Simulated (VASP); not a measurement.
Write the native input for VASP 6.6.1 that does the following.

```
Task                   : md scan
Functional             : PBEsol
Potentials or basis    : VASP PAW PBE potentials, release 64 (K_sv, Cl)
Cutoff                 : 340 eV
k mesh                 : 5 × 5 × 5
Occupations            : gaussian, width 0.03 eV
Spin                   : no spin polarisation
Mode name              : optical mode at Gamma along x
Step ang               : 0.01
Start ang              : -0.04
Mode mass amu          : 18.5924
Ladder                 : scan
Ladder role            : point
Ladder axis            : EDIFF
Ladder value           : 1e-08
Further INCAR settings : ALGO = Normal; EDIFF = 1e-08; ISYM = 0; IBRION = 0; POTIM = 1; NSW = 9
```

The structure of KCl lies in POSCAR:

```
KCl
1.0
    3.8391960000      0.0000000000      0.0000000000
    0.0000000000      3.8391960000      0.0000000000
    0.0000000000      0.0000000000      3.8391960000
K Cl
1 1
Direct
   -0.0049544814      0.0000000000      0.0000000000
    0.5054643667      0.5000000000      0.5000000000

    0.0047553063   0.0000000000   0.0000000000
   -0.0052446937   0.0000000000   0.0000000000
```

Measurements of this composition are mostly on another form, of space group No. 225.

The input as run:

INCAR

```
ALGO     = Normal         # electronic algorithm
EDIFF    = 1E-8           # SCF threshold, eV
ENCUT    = 340            # plane-wave cutoff, eV
GGA      = PS             # functional
IBRION   = 0              # ionic algorithm
ISMEAR   = 0              # smearing method
ISYM     = 0            
KPAR     = 2            
LASPH    = True           # aspherical terms in the spheres
LCHARG   = False          # write CHGCAR
LREAL    = False          # projectors in reciprocal space
LWAVE    = False          # write WAVECAR
NELMIN   = 4            
NSW      = 9              # ionic steps
POTIM    = 1              # step
PREC     = Accurate       # precision mode
SIGMA    = 0.03           # smearing width, eV
SMASS    = -2
```

KPOINTS

```
Automatic mesh
0
Gamma
  5 5 5
  0 0 0
```

Potentials or basis: VASP PAW PBE potentials, release 64 (K_sv, Cl).

The run is started by

```bash
$ cat potpaw_PBE.64/K_sv/POTCAR potpaw_PBE.64/Cl/POTCAR > POTCAR
$ mpirun -np 2 vasp_std > vasp.out
```

Run time: 56 s on 2 MPI ranks on AMD EPYC 7R43 64-Core Processor (Zen 3), with other jobs on the host, peak memory 0.15 GiB a rank.
